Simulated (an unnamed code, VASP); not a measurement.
**BAs in two plane-wave programs**

Wanted: the spread between two codes on one cell, functional and k mesh. The cell is taken from a series of runs on this material, whose earlier steps may have relaxed, scaled, displaced or heated it; both programs get it as it stands.

Method: plane waves, with VASP 6.6.1 beside it; PBE, in the unnamed code.

**1. Starting point**

It takes space group F-43m (No. 216, cubic). Conventional cell: a = 4.809 Å, b = 4.809 Å, c = 4.809 Å, α = 90.00°, β = 90.00°, γ = 90.00°. Nearest to B lie 4 As at 2.08 Å. Nearest to As lie 4 B at 2.08 Å. Farther neighbours are not listed.

**2. The unnamed code: zone-centre phonons, PBE, pair 1**

The unnamed code runs on its PAW soft_1 files.

Second derivatives magnify differences that forces hide, and they need a tight electronic threshold.

Contents of input.yaml:

```yaml
crystal:
  lattice:
    - [0.0, 2.4046640114, 2.4046640114]
    - [2.4046640114, 0.0, 2.4046640114]
    - [2.4046640114, 2.4046640114, 0.0]
  atoms:
    - { symbol: B, position: [0.0, 0.0, 0.0] }
    - { symbol: As, position: [0.75, 0.75, 0.75] }
kpoints:
  mp_grid: { grid: [12, 12, 12] }
hamiltonian:
  xc: pbe
  pseudopotentials: { kind: paw, paw: { folder: soft_1 } }
scf:
  occupations: { method: fixed }
output:
  eigenvalues: true
phonons:
  method: dfpt
  dielectric: true
  rigid_motions: translations
```

The run is started by

```
dft run input.yaml --threads 4 --pin off --max-ram 10240MiB --backend cpu --events-out ev --progress --plain --runs-dir out
```

Numbers of over 12 decimals in the logs are rounded to 6 here.

The program printed:

```text
Engine: dft, aarch64-unknown-linux-gnu
Pseudopotentials: kind: paw
Pseudopotential: B, paw, valence charge 3, recommended cutoff 420 eV (normal), soft_1/B.paw
Pseudopotential: As, paw, valence charge 15, recommended cutoff 420 eV (normal), soft_1/As.paw
Functional definition: PBE
  parameter kappa = 0.804
  parameter beta = 0.066725
  exchange = pbe_x(kappa = kappa, mu = beta*pi^2/3)
  correlation = pbe_c(beta = beta)
Crystal: 2 atoms, lattice volume = 27.810 Å³
Basis set: ecut = 420 eV, 537 PW (Γ), exchange–correlation on 48×48×48 points (8 copies of the dense FFT grid, shifted against one another)
Bands: 13, of which v1, the nominal top of the filled ones, is band 9 counted from 1 (8 counted from 0)
Symmetry: 24 space group operations
k-points: 280 of 1728 (irreducible under 4 space group operations, time reversal used)
Non-local potential: B, projectors of the file, l = 0: 2, l = 1: 2, l = 2: 1
Non-local potential: As, projectors of the file, l = 0: 2, l = 1: 2, l = 2: 3, l = 3: 1
PAW form: soft (Blöchl's): semilocal exchange-correlation on the pseudo side does not see the compensation charge
PAW one-centre angular grid: B, 110 points (default); XC on 64 Gauss nodes
PAW one-centre angular grid: As, 590 points (default); XC on 64 Gauss nodes
Initial density: superposition of atomic densities (chi_scale 0.1, normalization cell, long waves kept (reshape's long-wave potential 0.00 eV rms))
Initial wavefunctions: pseudopotential atomic-orbital guess
Functional: x = pbe(κ = 0.804, μ = 0.219515), c = pbe(β = 0.066725)
SCF iter   1: F=—  HF=-5012.713307 eV  |F-HF|=—  |Δ(HF+E_count)|=         —  Δρ=7.54e-2  dr2=2.06e0  ethr=3.10e-3  ⟨swp⟩=4.4  Hψ=18509  notcnv=0  defer=303
preconditioner: auto → none  [insulator: Δε(μ)=1.740 eV  Ē_g=12.274 eV  n_scr=8 (ndim 8)  ℏωp=19.9 eV  f_vac=0.000  ε∞_Penn≈3.6]
SCF iter   2: F=—  HF=-5012.143663 eV  |F-HF|=—  |Δ(HF+E_count)|=   5.70e-1  Δρ=2.54e-2  dr2=1.58e-1  ethr=3.10e-3  ⟨swp⟩=2.5  Hψ=7966  notcnv=0  defer=440
SCF iter   3: F=—  HF=-5012.112717 eV  |F-HF|=—  |Δ(HF+E_count)|=   3.09e-2  Δρ=1.11e-2  dr2=2.32e-2  ethr=8.78e-4  ⟨swp⟩=2.4  Hψ=5696  notcnv=0  defer=521
SCF iter   4: F=—  HF=-5012.112467 eV  |F-HF|=—  |Δ(HF+E_count)|=   2.50e-4  Δρ=4.32e-3  dr2=4.04e-3  ethr=1.29e-4  ⟨swp⟩=2.9  Hψ=5953  notcnv=0  defer=541
SCF iter   5: F=—  HF=-5012.111791 eV  |F-HF|=—  |Δ(HF+E_count)|=   6.76e-4  Δρ=9.15e-4  dr2=1.66e-4  ethr=2.25e-5  ⟨swp⟩=3.0  Hψ=6719  notcnv=0  defer=545
SCF iter   6: F=—  HF=-5012.111812 eV  |F-HF|=—  |Δ(HF+E_count)|=   2.09e-5  Δρ=1.11e-4  dr2=2.23e-6  ethr=9.21e-7  ⟨swp⟩=3.0  Hψ=6619  notcnv=0  defer=515
SCF iter   7: F=—  HF=-5012.111814 eV  |F-HF|=—  |Δ(HF+E_count)|=   2.48e-6  Δρ=7.48e-6  dr2=1.07e-8  ethr=1.24e-8  ⟨swp⟩=2.0  Hψ=4760  notcnv=0
SCF iter   8: F=—  HF=-5012.111814 eV  |F-HF|=—  |Δ(HF+E_count)|=   2.05e-8  Δρ=5.23e-7  dr2=6.55e-11  ethr=1.00e-12  ⟨swp⟩=7.0  Hψ=24805  notcnv=0
SCF iter   9: F=-5012.111814 eV  HF=-5012.111814 eV  |F-HF|=0.00e0  |Δ(HF+E_count)|=  4.18e-11  Δρ=5.31e-8  dr2=6.77e-13  ethr=1.00e-12  ⟨swp⟩=6.0  Hψ=15300  notcnv=0
SCF 1 converged in 9 iterations: F = -5012.111814 eV  dr2 = 6.77e-13
  greatest PAW one-centre occupation: 0.999 electrons in one spin orbital (limit 2), on the As atom at site 1 (counted from 0), in its partial waves of l = 2
NSCF: frozen V_eff on 1 k-points
DFPT response loops at Γ: preconditioner auto → none (the input reference at scf.mixing.eps_inf says where Resta's filter doesn't serve); β = 0.50; Broyden in place of MSR1
── the response to a field inside a basis, on 12×12×12 k-points: an SCF that follows is theirs, and a resumed run solves both again ──
Bands: 10, of which v1, the nominal top of the filled ones, is band 9 counted from 1 (8 counted from 0)
k-points: 182 of 1728 (irreducible under 6 space group operations, time reversal used)
Initial density: handed on by an earlier stage of this run
Initial wavefunctions: pseudopotential atomic-orbital guess (no wavefunctions were taken with the density)
Eigensolver: Dense (182 Hₖ)
SCF iter   1: F=—  HF=-5012.111058 eV  |F-HF|=—  |Δ(HF+E_count)|=         —  Δρ=1.15e-4  dr2=9.16e-7  ethr=1.00e-1
preconditioner: auto → none  [insulator: Δε(μ)=1.360 eV  Ē_g=9.574 eV  n_scr=8 (ndim 8)  ℏωp=19.9 eV  f_vac=0.001  ε∞_Penn≈5.3]
SCF iter   2: F=—  HF=-5012.111059 eV  |F-HF|=—  |Δ(HF+E_count)|=   1.04e-6  Δρ=6.23e-5  dr2=3.01e-7  ethr=5.09e-9
SCF iter   3: F=-5012.111060 eV  HF=-5012.111060 eV  |F-HF|=2.04e-8  |Δ(HF+E_count)|=   4.47e-7  Δρ=1.18e-5  dr2=2.37e-8  ethr=1.67e-9
SCF 1 converged in 3 iterations: F = -5012.111060 eV  dr2 = 2.37e-8
DFPT response loops at Γ: mixed as the last ones told, above
SCF converged after 9 iterations
Free energy (F): -5012.111814 eV
Harris-Foulkes:  -5012.111814 eV  (|F-HF|=0.00e0)
Internal energy: -5012.111814 eV  (E = F + TS)
E sigma→0 (E₀):  -5012.111814 eV
Fermi energy:    10.388452 eV
--- Per-component energies (eV) ---
  E_band       = -222.733640
  E_kinetic    = 146.021862
  E_local      = -1972.481915  (includes V_loc(G=0)·N_el)
  E_nonlocal   = -384.211302
  E_hartree    = 1108.200515
  E_xc         = -103.044112
  E_vxc        = -112.234660  (∫ρ·V_xc dr)
  E_paw        = -2092.422419  (= ΣΔE_a)
  E_vpaw       = -116.228626  (= ΣTr[D̂ρ^β])
  E_aug_tail   = -0.000005  (compensation charges beyond the density's cutoff)
  E_ewald      = -1714.174438
  E_smearing   = -0.000000  (= −TS)
  E_closure    = 0.000000  (closes the sum)
  Σ components = -5012.111814   (vs F -5012.111814, Δ=0.00e0)
--- Band table (eV; the first three rows and the last of 280) ---
  k-point 0: bands = [... 5 lower, -4.8297, 10.3885, 10.3885, 10.3885, 13.6430, 13.6430, 13.6430, 14.8022]
  k-point 1: bands = [... 5 lower, -4.7178, 9.3576, 10.1752, 10.1752, 13.7547, 13.9245, 13.9245, 15.4693]
  k-point 2: bands = [... 5 lower, -4.3857, 7.4645, 9.7225, 9.7225, 13.5943, 14.5136, 14.5136, 16.8537]
  k-point 279: bands = [... 5 lower, -0.6068, 2.4289, 5.0302, 5.3202, 15.6488, 16.2166, 17.1596, 17.3075]
--- Phonons (Γ-DFPT): 2 representative perturbations + reference, on 280 of 1728 k-points (Σ response iterations 6) ---
  k mesh reduced under 4 symmetry operations, with k and −k counted as one. Each operation leaves every solved perturbation unchanged. A smaller set is not considered because the run solves the response to a homogeneous field
  ASR residual: 3.581e-5 → 0.000e0 eV/Å²; symmetrization residual: 4.791e-7 eV/Å²
  ASR residual per site (eV/Å²): 3.58e-5 7.76e-6
  Γ frequencies (cm⁻¹): 0.00 0.00 0.00 677.20 677.20 677.20
  ε∞ (high-frequency dielectric tensor):
        9.858622    -0.000000     0.000000
       -0.000000     9.858622     0.000000
        0.000000     0.000000     9.858622
  ε⁰ (static dielectric tensor: ions relaxed, cell fixed):
        9.938155    -0.000000     0.000000
       -0.000000     9.938155     0.000000
        0.000000     0.000000     9.938155
  ε⁰ − ε∞ (ionic part):
        0.079533    -0.000000     0.000000
       -0.000000     0.079533     0.000000
        0.000000     0.000000     0.079533
  softest optical mode at Γ: 677.20 cm⁻¹; the repairs (sum rule, projections) moved no ω² at Γ by more than (0.99 cm⁻¹)²
  Born effective charges Z* (e; rows j = field, columns β = displacement):
    site 0:
        -0.44129    0.00000   -0.00000
        -0.00000   -0.44129   -0.00000
        -0.00000   -0.00000   -0.44129
    site 1:
         0.44129   -0.00000    0.00000
         0.00000    0.44129    0.00000
         0.00000    0.00000    0.44129
  Z* charge neutrality: 1.207e-4 e pre-enforcement
  solved inside a basis spanned on kpoints, on 12×12×12 k-points, its susceptibility summed on 16×16×16: ε∞ is read to err by 2.8e-2, Z* by 1.5e-2 e (field_mesh: kpoints solves on kpoints); Z* is corrected for what the basis lacks
  optical modes at Γ without the LO–TO term, one row a degenerate level:
      ω (cm⁻¹)  modes    IR ((D/Å)²/amu)
        677.20      3             1.4267
  optical modes at Γ + LO–TO along q̂ = [1.0000, 0.0000, 0.0000]:
      ω (cm⁻¹)  modes    IR ((D/Å)²/amu)
        677.20      2             0.9511
        679.93      1             0.4756
  optical modes at Γ + LO–TO along q̂ = [0.0000, 1.0000, 0.0000]:
      ω (cm⁻¹)  modes    IR ((D/Å)²/amu)
        677.20      2             0.9511
        679.93      1             0.4756
  optical modes at Γ + LO–TO along q̂ = [0.0000, 0.0000, 1.0000]:
      ω (cm⁻¹)  modes    IR ((D/Å)²/amu)
        677.20      2             0.9511
        679.93      1             0.4756
```

Run time: 19 s. Hardware: 4 threads of Arm Neoverse V2, shared host; peak memory 0.68 GiB.

(Continued in part 2 of 3.)

[Lines on the potential files, build, host, timing and source positions are cut from VASP's logs without a mark.]

[Logs are printed without paths, hosts, clocks, repeated set-up lines and the standing remarks that a program may print on its own settings, such as how far it seeks lower states.]

[Hosts, paths, dates, database ids (printed as entryN), source tags and the programs' standing remarks are cut or masked in the printed files.]

[VASP runs that did not converge can be left out without a line of their own.]
